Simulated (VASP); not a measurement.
# MnSe (F-43m) in VASP: a series of runs

The runs below take MnSe through single point, with PBEsol.

Program: VASP 6.6.1. These are calculated values, not measurements. Logs are shortened: lines on timing, memory, paths and dates and some standing lists are left out, and cuts for length are marked.

**1. The cell of the first run**

The structure is cubic, space group F-43m (No. 216). Conventional cell: a = 5.820 Å, b = 5.820 Å, c = 5.820 Å, α = 90.00°, β = 90.00°, γ = 90.00°. Within 3.3 Å of Mn (site symmetry -43m) lie 4 Se at 2.52 Å. Se (site symmetry -43m) has 4 Mn at 2.52 Å within 3.3 Å.

**2. Single point, PBEsol, collinear spin, ferromagnetic start**

INCAR reads:

```
  ALGO = Normal
  EDIFF = 1E-6
  ENCUT = 500
  GGA = PS
  GGA_COMPAT = False
  ISIF = 2
  ISMEAR = 0
  ISPIN = 2
  LASPH = True
  LCHARG = False
  LMAXMIX = 4
  LORBIT = 11
  LREAL = False
  LWAVE = False
  MAGMOM = 4.62 0
  NBANDS = 20
  NELM = 200
  PREC = Accurate
  SIGMA = 0.05
```

KPOINTS reads:

```
k-points
0
Gamma
  10 10 10
```

POSCAR reads:

```
MnSe
1.0
    0.0000000000      2.9099991734      2.9099991734
    2.9099991734      0.0000000000      2.9099991734
    2.9099991734      2.9099991734      0.0000000000
Mn Se
1 1
Direct
    0.0000000000      0.0000000000      0.0000000000
    0.7500000000      0.7500000000      0.7500000000
```

Potentials or basis: VASP PAW PBE potentials, release 64 (Mn_pv, Se).

The run is started by

```bash
$ cat potpaw_PBE.64/Mn_pv/POTCAR potpaw_PBE.64/Se/POTCAR > POTCAR
$ mpirun -np 1 vasp_std > vasp.out
```

OUTCAR:

```text
EDIFF = 1E-6
   ENCUT = 500
   GGA = PS
   ISIF = 2
   ISMEAR = 0
   ISPIN = 2
   LASPH = True
   LORBIT = 11
   LREAL = False
   NELM = 200
   PREC = Accurate

 ion  position               nearest neighbor table
   1  0.000  0.000  0.000-   2 2.52   2 2.52   2 2.52   2 2.52
   2  0.750  0.750  0.750-   1 2.52   1 2.52   1 2.52   1 2.52

  LATTYP: Found a face centered cubic cell.
 ALAT       =     5.8199983468

  Lattice vectors:

 A1 = (   0.0000000000,   2.9099991734,   2.9099991734)
 A2 = (   2.9099991734,   0.0000000000,   2.9099991734)
 A3 = (   2.9099991734,   2.9099991734,   0.0000000000)

Analysis of symmetry for initial positions (statically):
=====================================================================
 Subroutine PRICEL returns:
 Original cell was already a primitive cell.

 Routine SETGRP: Setting up the symmetry group for a
 face centered cubic supercell.

 Subroutine GETGRP returns: Found 24 space group operations
 (whereof 24 operations were pure point group operations)
 out of a pool of 48 trial point group operations.

The static configuration has the point symmetry T_d .

Analysis of symmetry for dynamics (positions and initial velocities):
=====================================================================
 Subroutine PRICEL returns:
 Original cell was already a primitive cell.

 Routine SETGRP: Setting up the symmetry group for a
 face centered cubic supercell.

 Subroutine GETGRP returns: Found 24 space group operations
 (whereof 24 operations were pure point group operations)
 out of a pool of 48 trial point group operations.

The dynamic configuration has the point symmetry T_d .

Analysis of structural, dynamic, and magnetic symmetry:
=====================================================================
 Subroutine PRICEL returns:
 Original cell was already a primitive cell.

 Routine SETGRP: Setting up the symmetry group for a
 face centered cubic supercell.

 Subroutine GETGRP returns: Found 24 space group operations
 (whereof 24 operations were pure point group operations)
 out of a pool of 48 trial point group operations.

The overall configuration has the point symmetry T_d .

 Subroutine INISYM returns: Found 24 space group operations
 (whereof 24 operations are pure point group operations),
 and found     1 'primitive' translations

----------------------------------------------------------------------------------------

                                     Primitive cell

  volume of cell :      49.2843

  direct lattice vectors                    reciprocal lattice vectors
     0.000000000  2.909999173  2.909999173    -0.171821355  0.171821355  0.171821355
     2.909999173  0.000000000  2.909999173     0.171821355 -0.171821355  0.171821355
     2.909999173  2.909999173  0.000000000     0.171821355  0.171821355 -0.171821355

  length of vectors
     4.115360298  4.115360298  4.115360298     0.297603316  0.297603316  0.297603316

  position of ions in fractional coordinates (direct lattice)
     0.000000000  0.000000000  0.000000000
     0.750000000  0.750000000  0.750000000

  ion indices of the primitive-cell ions
   primitive index   ion index
                 1           1
                 2           2

----------------------------------------------------------------------------------------

 KPOINTS: k-points

Automatic generation of k-mesh.
 Grid dimensions read from file:
 generate k-points for:   10   10   10

 Generating k-lattice:

  Cartesian coordinates                     Fractional coordinates (reciprocal lattice)
    -0.017182135  0.017182135  0.017182135     0.100000000  0.000000000  0.000000000
     0.017182135 -0.017182135  0.017182135     0.000000000  0.100000000  0.000000000
     0.017182135  0.017182135 -0.017182135     0.000000000  0.000000000  0.100000000

  Length of vectors
     0.029760332  0.029760332  0.029760332

  Shift w.r.t. Gamma in fractional coordinates (k-lattice)
     0.000000000  0.000000000  0.000000000

 Subroutine IBZKPT returns following result:
 ===========================================

 Found     47 irreducible k-points:

 Following reciprocal coordinates:
            Coordinates               Weight
  0.000000  0.000000  0.000000      1.000000
  0.100000  0.000000  0.000000      8.000000
  0.200000  0.000000  0.000000      8.000000
  0.300000  0.000000  0.000000      8.000000
  0.400000  0.000000  0.000000      8.000000
  0.500000  0.000000  0.000000      4.000000
[... 16 lines left out ...]
  0.300000  0.300000  0.000000      6.000000
  0.400000  0.300000  0.000000     24.000000
 [... further k-points ...]
   k-points           NKPTS =     47   k-points in BZ     NKDIM =     47   number of bands    NBANDS=     20
   number of dos      NEDOS =    301   number of ions     NIONS =      2
   total plane-waves  NPLWV =  27000
   dimension x,y,z NGX =    30 NGY =   30 NGZ =   30
   dimension x,y,z NGXF=    60 NGYF=   60 NGZF=   60
   ions per type =               1   1
   NGX,Y,Z   is equivalent  to a cutoff of  12.12, 12.12, 12.12 a.u.
   NGXF,Y,Z  is equivalent  to a cutoff of  24.24, 24.24, 24.24 a.u.
 SYSTEM =  unknown system
   PREC   = accura    normal or accurate (medium, high low for compatibility)
   ISTART =      0    job   : 0-new  1-cont  2-samecut
   ICHARG =      2    charge: 1-file 2-atom 10-const
   ISPIN  =      2    spin polarized calculation?
   LNONCOLLINEAR =      F non collinear calculations
   LSORBIT =      F    spin-orbit coupling
   LASPH  =      T    aspherical Exc in radial PAW
   ENCUT  =  500.0 eV  36.75 Ry    6.06 a.u.   7.50  7.50  7.50*2*pi/ulx,y,z
   NELM   =    200;   NELMIN=  2; NELMDL= -5     # of ELM steps
   EDIFF  = 0.1E-05   stopping-criterion for ELM
   LREAL  =      F    real-space projection
   EDIFFG = 0.1E-04   stopping-criterion for IOM
   NSW    =      0    number of steps for IOM
   IBRION =     -1    ionic relax: 0-MD 1-quasi-New 2-CG
   NFREE  =      0    steps in history (QN), initial steepest desc. (CG)
   ISIF   =      2    stress and relaxation
   ISYM   =      2    0-nonsym 1-usesym 2-fastsym
   POTIM  = 0.5000    time-step for ionic-motion
   TEBEG  =    0.0;   TEEND  =   0.0 temperature during run
   PSTRESS=    0.0 pullay stress
   NELECT =      19.0000    total number of electrons
   NUPDOWN=      -1.0000    fix difference up-down
   EMIN   =  10.00;   EMAX   =-10.00  energy-range for DOS
   EFERMI =   0.00;   METHOD = LEGACY
   ISMEAR =     0;   SIGMA  =   0.05  broadening in eV -4-tet -1-fermi 0-gaus
   EFERMI_NEDOS =   21; number of points for ismear=-14 and -15
   IALGO  =     38    algorithm
   IMIX   =      4    mixing-type and parameters
     AMIX     =   0.40;   BMIX     =  1.00
     AMIX_MAG =   1.60;   BMIX_MAG =  1.00
  volume/ion in A,a.u.               =      24.64       166.29
  Fermi-wavevector in a.u.,A,eV,Ry     =   1.191488  2.251587 19.315439  1.419645
  Thomas-Fermi vector in A             =   2.327549
   LORBIT       =     11    0 simple, 1 ext, 2 COOP (PROOUT), +10 PAW based schemes
   GGA     = PS    functional components
   LHFCALC =     F    Hartree Fock is set to
   AEXX    =    0.0000 exact exchange contribution
   IVDW    =     0    specifies the selected vdW correction
   LEPSILON=     F    determine dielectric tensor
   LRPA    =     F    only Hartree local field effects (RPA)
 spin polarized calculation
 Gauss-broadening in eV      SIGMA  =   0.05
  energy-cutoff  :      500.00
  volume of cell :       49.28
 maximum number of plane-waves:      1271
   NGX = 15   NGY = 15   NGZ = 15

 number of electron      19.0000002 magnetization       4.9054050

 Free energy of the ion-electron system (eV)
  ---------------------------------------------------
  ext. energy  EPLUGINS =         0.00000000
  ---------------------------------------------------
  free energy    TOTEN  =       -13.87893497 eV

  energy without entropy =      -13.87722115  energy(sigma->0) =      -13.87807806

 E-fermi :   3.6646     XC(G=0):  -9.3198

 val. band max:        3.6593889506   @ k =   0.5000   0.4000   0.0000
 cond. band min:       3.6724572292   @ k =   0.4000   0.4000   0.0000
 fundamental gap:      0.0130682786
 Fermi energy:         3.6646424726

 spin component 1

 k-point     1 :       0.0000    0.0000    0.0000
  band No.  band energies     occupation
      1     -46.9989      1.00000
      2     -46.9989      1.00000
      3     -46.9989      1.00000
      4     -10.2779      1.00000
      5      -0.9863      1.00000
      6      -0.9863      1.00000
[... 12 lines left out ...]
     19      14.2685      0.00000
     20      15.0943      0.00000

 k-point     2 :       0.1000    0.0000    0.0000
  band No.  band energies     occupation
      1     -46.9992      1.00000
      2     -46.9990      1.00000
      3     -46.9990      1.00000
      4     -10.2249      1.00000
      5      -1.0809      1.00000
      6      -0.9639      1.00000
[... 12 lines left out ...]
     19      14.1436      0.00000
     20      15.0259      0.00000

 k-point     3 :       0.2000    0.0000    0.0000
  band No.  band energies     occupation
      1     -46.9997      1.00000
      2     -46.9991      1.00000
      3     -46.9991      1.00000
      4     -10.0807      1.00000
      5      -1.3180      1.00000
      6      -0.9083      1.00000
[... 12 lines left out ...]
     19      13.5762      0.00000
     20      16.4642      0.00000

 k-point     4 :       0.3000    0.0000    0.0000
  band No.  band energies     occupation
      1     -47.0004      1.00000
      2     -46.9992      1.00000
      3     -46.9992      1.00000
      4      -9.8908      1.00000
      5      -1.5976      1.00000
      6      -0.8474      1.00000
[... 429 lines left out ...]
 k-point    23 :       0.3000    0.3000    0.0000
  band No.  band energies     occupation
      1     -47.0004      1.00000
      2     -46.9995      1.00000
      3     -46.9995      1.00000
      4      -9.7629      1.00000
      5      -1.7470      1.00000
      6      -0.6813      1.00000
[... 12 lines left out ...]
     19      17.6709      0.00000
     20      18.2144      0.00000

 k-point    24 :       0.4000    0.3000    0.0000
  band No.  band energies     occupation
      1     -47.0007      1.00000
      2     -46.9997      1.00000
      3     -46.9996      1.00000
      4      -9.6333      1.00000
      5      -1.8392      1.00000
      6      -0.6338      1.00000
[... 12 lines left out ...]
     19      17.3600      0.00000
     20      18.2781      0.00000

 [... further k-points ...]

 spin component 2

 k-point     1 :       0.0000    0.0000    0.0000
  band No.  band energies     occupation
      1     -42.4957      1.00000
      2     -42.4957      1.00000
      3     -42.4957      1.00000
      4     -10.0078      1.00000
      5       0.7353      1.00000
      6       0.7353      1.00000
[... 12 lines left out ...]
     19      15.2071      0.00000
     20      15.9552      0.00000

 k-point     2 :       0.1000    0.0000    0.0000
  band No.  band energies     occupation
      1     -42.4960      1.00000
      2     -42.4957      1.00000
      3     -42.4957      1.00000
      4      -9.9583      1.00000
      5       0.4784      1.00000
      6       0.7429      1.00000
[... 12 lines left out ...]
     19      14.9593      0.00000
     20      16.1000      0.00000

 k-point     3 :       0.2000    0.0000    0.0000
  band No.  band energies     occupation
      1     -42.4968      1.00000
      2     -42.4959      1.00000
      3     -42.4959      1.00000
      4      -9.8243      1.00000
      5      -0.0949      1.00000
      6       0.7603      1.00000
[... 12 lines left out ...]
     19      14.4736      0.00000
     20      17.5616      0.00000

 k-point     4 :       0.3000    0.0000    0.0000
  band No.  band energies     occupation
      1     -42.4978      1.00000
      2     -42.4960      1.00000
      3     -42.4960      1.00000
      4      -9.6484      1.00000
      5      -0.6932      1.00000
      6       0.7768      1.00000
[... 429 lines left out ...]
 k-point    23 :       0.3000    0.3000    0.0000
  band No.  band energies     occupation
      1     -42.4978      1.00000
      2     -42.4965      1.00000
      3     -42.4965      1.00000
      4      -9.5302      1.00000
      5      -0.6984      1.00000
      6       0.6577      1.00000
[... 12 lines left out ...]
     19      18.4531      0.00000
     20      19.0990      0.00000

 k-point    24 :       0.4000    0.3000    0.0000
  band No.  band energies     occupation
      1     -42.4982      1.00000
      2     -42.4967      1.00000
      3     -42.4966      1.00000
      4      -9.4107      1.00000
      5      -0.8965      1.00000
      6       0.5434      1.00000
[... 12 lines left out ...]
     19      18.2482      0.00000
     20      19.0302      0.00000

 [... further k-points ...]

------------------------ aborting loop because EDIFF is reached ----------------------------------------

  FORCE on cell =-STRESS in cart. coord.  units (eV):
  Direction    XX          YY          ZZ          XY          YZ          ZX
  --------------------------------------------------------------------------------------
  -------------------------------------------------------------------------------------
  Total        0.0194127      0.0194127      0.0194127     -0.0000000      0.0000000     -0.0000000
  in kB        0.6310848      0.6310848      0.6310848     -0.0000000      0.0000000     -0.0000000
  external PRESSURE =       0.6310848 kB  Pullay stress =       0.0000000 kB

 VOLUME and BASIS-vectors are now :
 -----------------------------------------------------------------------------
  energy-cutoff  :      500.00
  volume of cell :       49.28
      direct lattice vectors                 reciprocal lattice vectors
     0.000000000  2.909999173  2.909999173    -0.171821355  0.171821355  0.171821355
     2.909999173  0.000000000  2.909999173     0.171821355 -0.171821355  0.171821355
     2.909999173  2.909999173  0.000000000     0.171821355  0.171821355 -0.171821355

 POSITION                                       TOTAL-FORCE (eV/Angst)
 -----------------------------------------------------------------------------------
      0.00000      0.00000      0.00000        -0.000000     -0.000000     -0.000000
      4.36500      4.36500      4.36500         0.000000      0.000000      0.000000
 -----------------------------------------------------------------------------------
    total drift:                               -0.000000     -0.000000     -0.000000

  FREE ENERGIE OF THE ION-ELECTRON SYSTEM (eV)
  ---------------------------------------------------
  free  energy   TOTEN  =       -13.8789349729 eV

  energy  without entropy=      -13.8772211539  energy(sigma->0) =      -13.87807806

 total charge

# of ion       s       p       d       tot
------------------------------------------
    1        0.271   6.210   4.904  11.384
    2        1.435   2.444   0.031   3.911
--------------------------------------------------
tot          1.706   8.654   4.935  15.295

 magnetization (x)

# of ion       s       p       d       tot
------------------------------------------
    1        0.054   0.067   4.188   4.309
    2        0.010   0.056   0.021   0.088
--------------------------------------------------
tot          0.064   0.123   4.209   4.397
```

Wall time 2.4 min (1 thread of Intel Xeon 8259CL, shared host); peak memory 0.23 GiB.

Results:

| Property | Result |
| --- | --- |
| Free energy | -13.8789 eV |
| Pressure | 0.1 GPa |
| Net moment | 4.91 μB per cell |
| Site moments | Mn +4.31; Se +0.09 μB |
| Valence electrons inside the program's atomic spheres | Mn 11.38; Se 3.91 |

Caveat: the PAW data sets were made with another functional, which shifts forces and pressure a little; a cell with one magnetic atom can't hold antiferromagnetic order, which such compounds often take; semilocal functionals often make such compounds metallic where correlation or magnetic order opens a gap, which also shifts bond lengths. With open d or f shells a metallic result of PBEsol can be an artefact of self-interaction; +U or a hybrid may open a gap.

**3. Single point, PBEsol, collinear spin, ferromagnetic start**

INCAR reads:

```
PREC = Accurate
ENCUT = 500
EDIFF = 1E-6
ISMEAR = 0
SIGMA = 0.05
LREAL = False
LASPH = True
NELM = 200
ALGO = Normal
ISIF = 2
LWAVE = False
LCHARG = False
ISPIN = 2
MAGMOM = 5 0
LORBIT = 11
LMAXMIX = 4
GGA = PS
NBANDS = 20
GGA_COMPAT = False
```

KPOINTS reads:

```
Automatic mesh
0
Gamma
  10 10 10
```

POSCAR is that of step 2.

Potentials or basis: VASP PAW PBE potentials, release 64 (Mn_pv, Se).

The run is started by

```bash
$ cat potpaw_PBE.64/Mn_pv/POTCAR potpaw_PBE.64/Se/POTCAR > POTCAR
$ mpirun -np 1 vasp_std > vasp.out
```

It took 2.5 min on 1 thread of Intel Xeon 8259CL, shared host; peak memory 0.23 GiB.

Results (log left out):

- Free energy: -13.8789 eV
- Pressure: 0.1 GPa
- Net moment: 4.91 μB per cell
- Site moments: Mn +4.31; Se +0.09 μB
- Valence electrons inside the program's atomic spheres: Mn 11.38; Se 3.91

Levels at points of the mesh, in eV from the Fermi level:
Spin up:
| k point | band 9 | band 10 | band 11 | band 12 | band 13 | band 14 | band 15 | band 16 |
| --- | --- | --- | --- | --- | --- | --- | --- | --- |
| (0.00, 0.00, 0.00) | -3.26 | 0.35 | 0.35 | 0.35 | 0.59 | 5.42 | 5.42 | 5.42 |
| (0.50, 0.00, 0.00) | -3.18 | -2.99 | -0.71 | -0.71 | 2.44 | 5.89 | 5.89 | 6.84 |
| (0.50, 0.50, 0.00) | -3.10 | -2.83 | -2.17 | -2.17 | 2.36 | 3.83 | 9.22 | 10.36 |
Spin down:
```csv
k point,band 4,band 5,band 6,band 7,band 8,band 9,band 10,band 11
"(0.00, 0.00, 0.00)",-13.67,-2.93,-2.93,-2.93,0.73,0.73,1.56,2.95
"(0.50, 0.00, 0.00)",-13.10,-4.95,-2.88,-2.88,0.75,0.82,0.82,1.94
"(0.50, 0.50, 0.00)",-12.91,-4.85,-3.03,-3.03,-0.03,0.72,1.06,1.15
```

Caveat: the PAW data sets were made with another functional, which shifts forces and pressure a little; a cell with one magnetic atom can't hold antiferromagnetic order, which such compounds often take; semilocal functionals often make such compounds metallic where correlation or magnetic order opens a gap, which also shifts bond lengths. With open d or f shells a metallic result of PBEsol can be an artefact of self-interaction; +U or a hybrid may open a gap.

(Continued in part 2 of 2.)
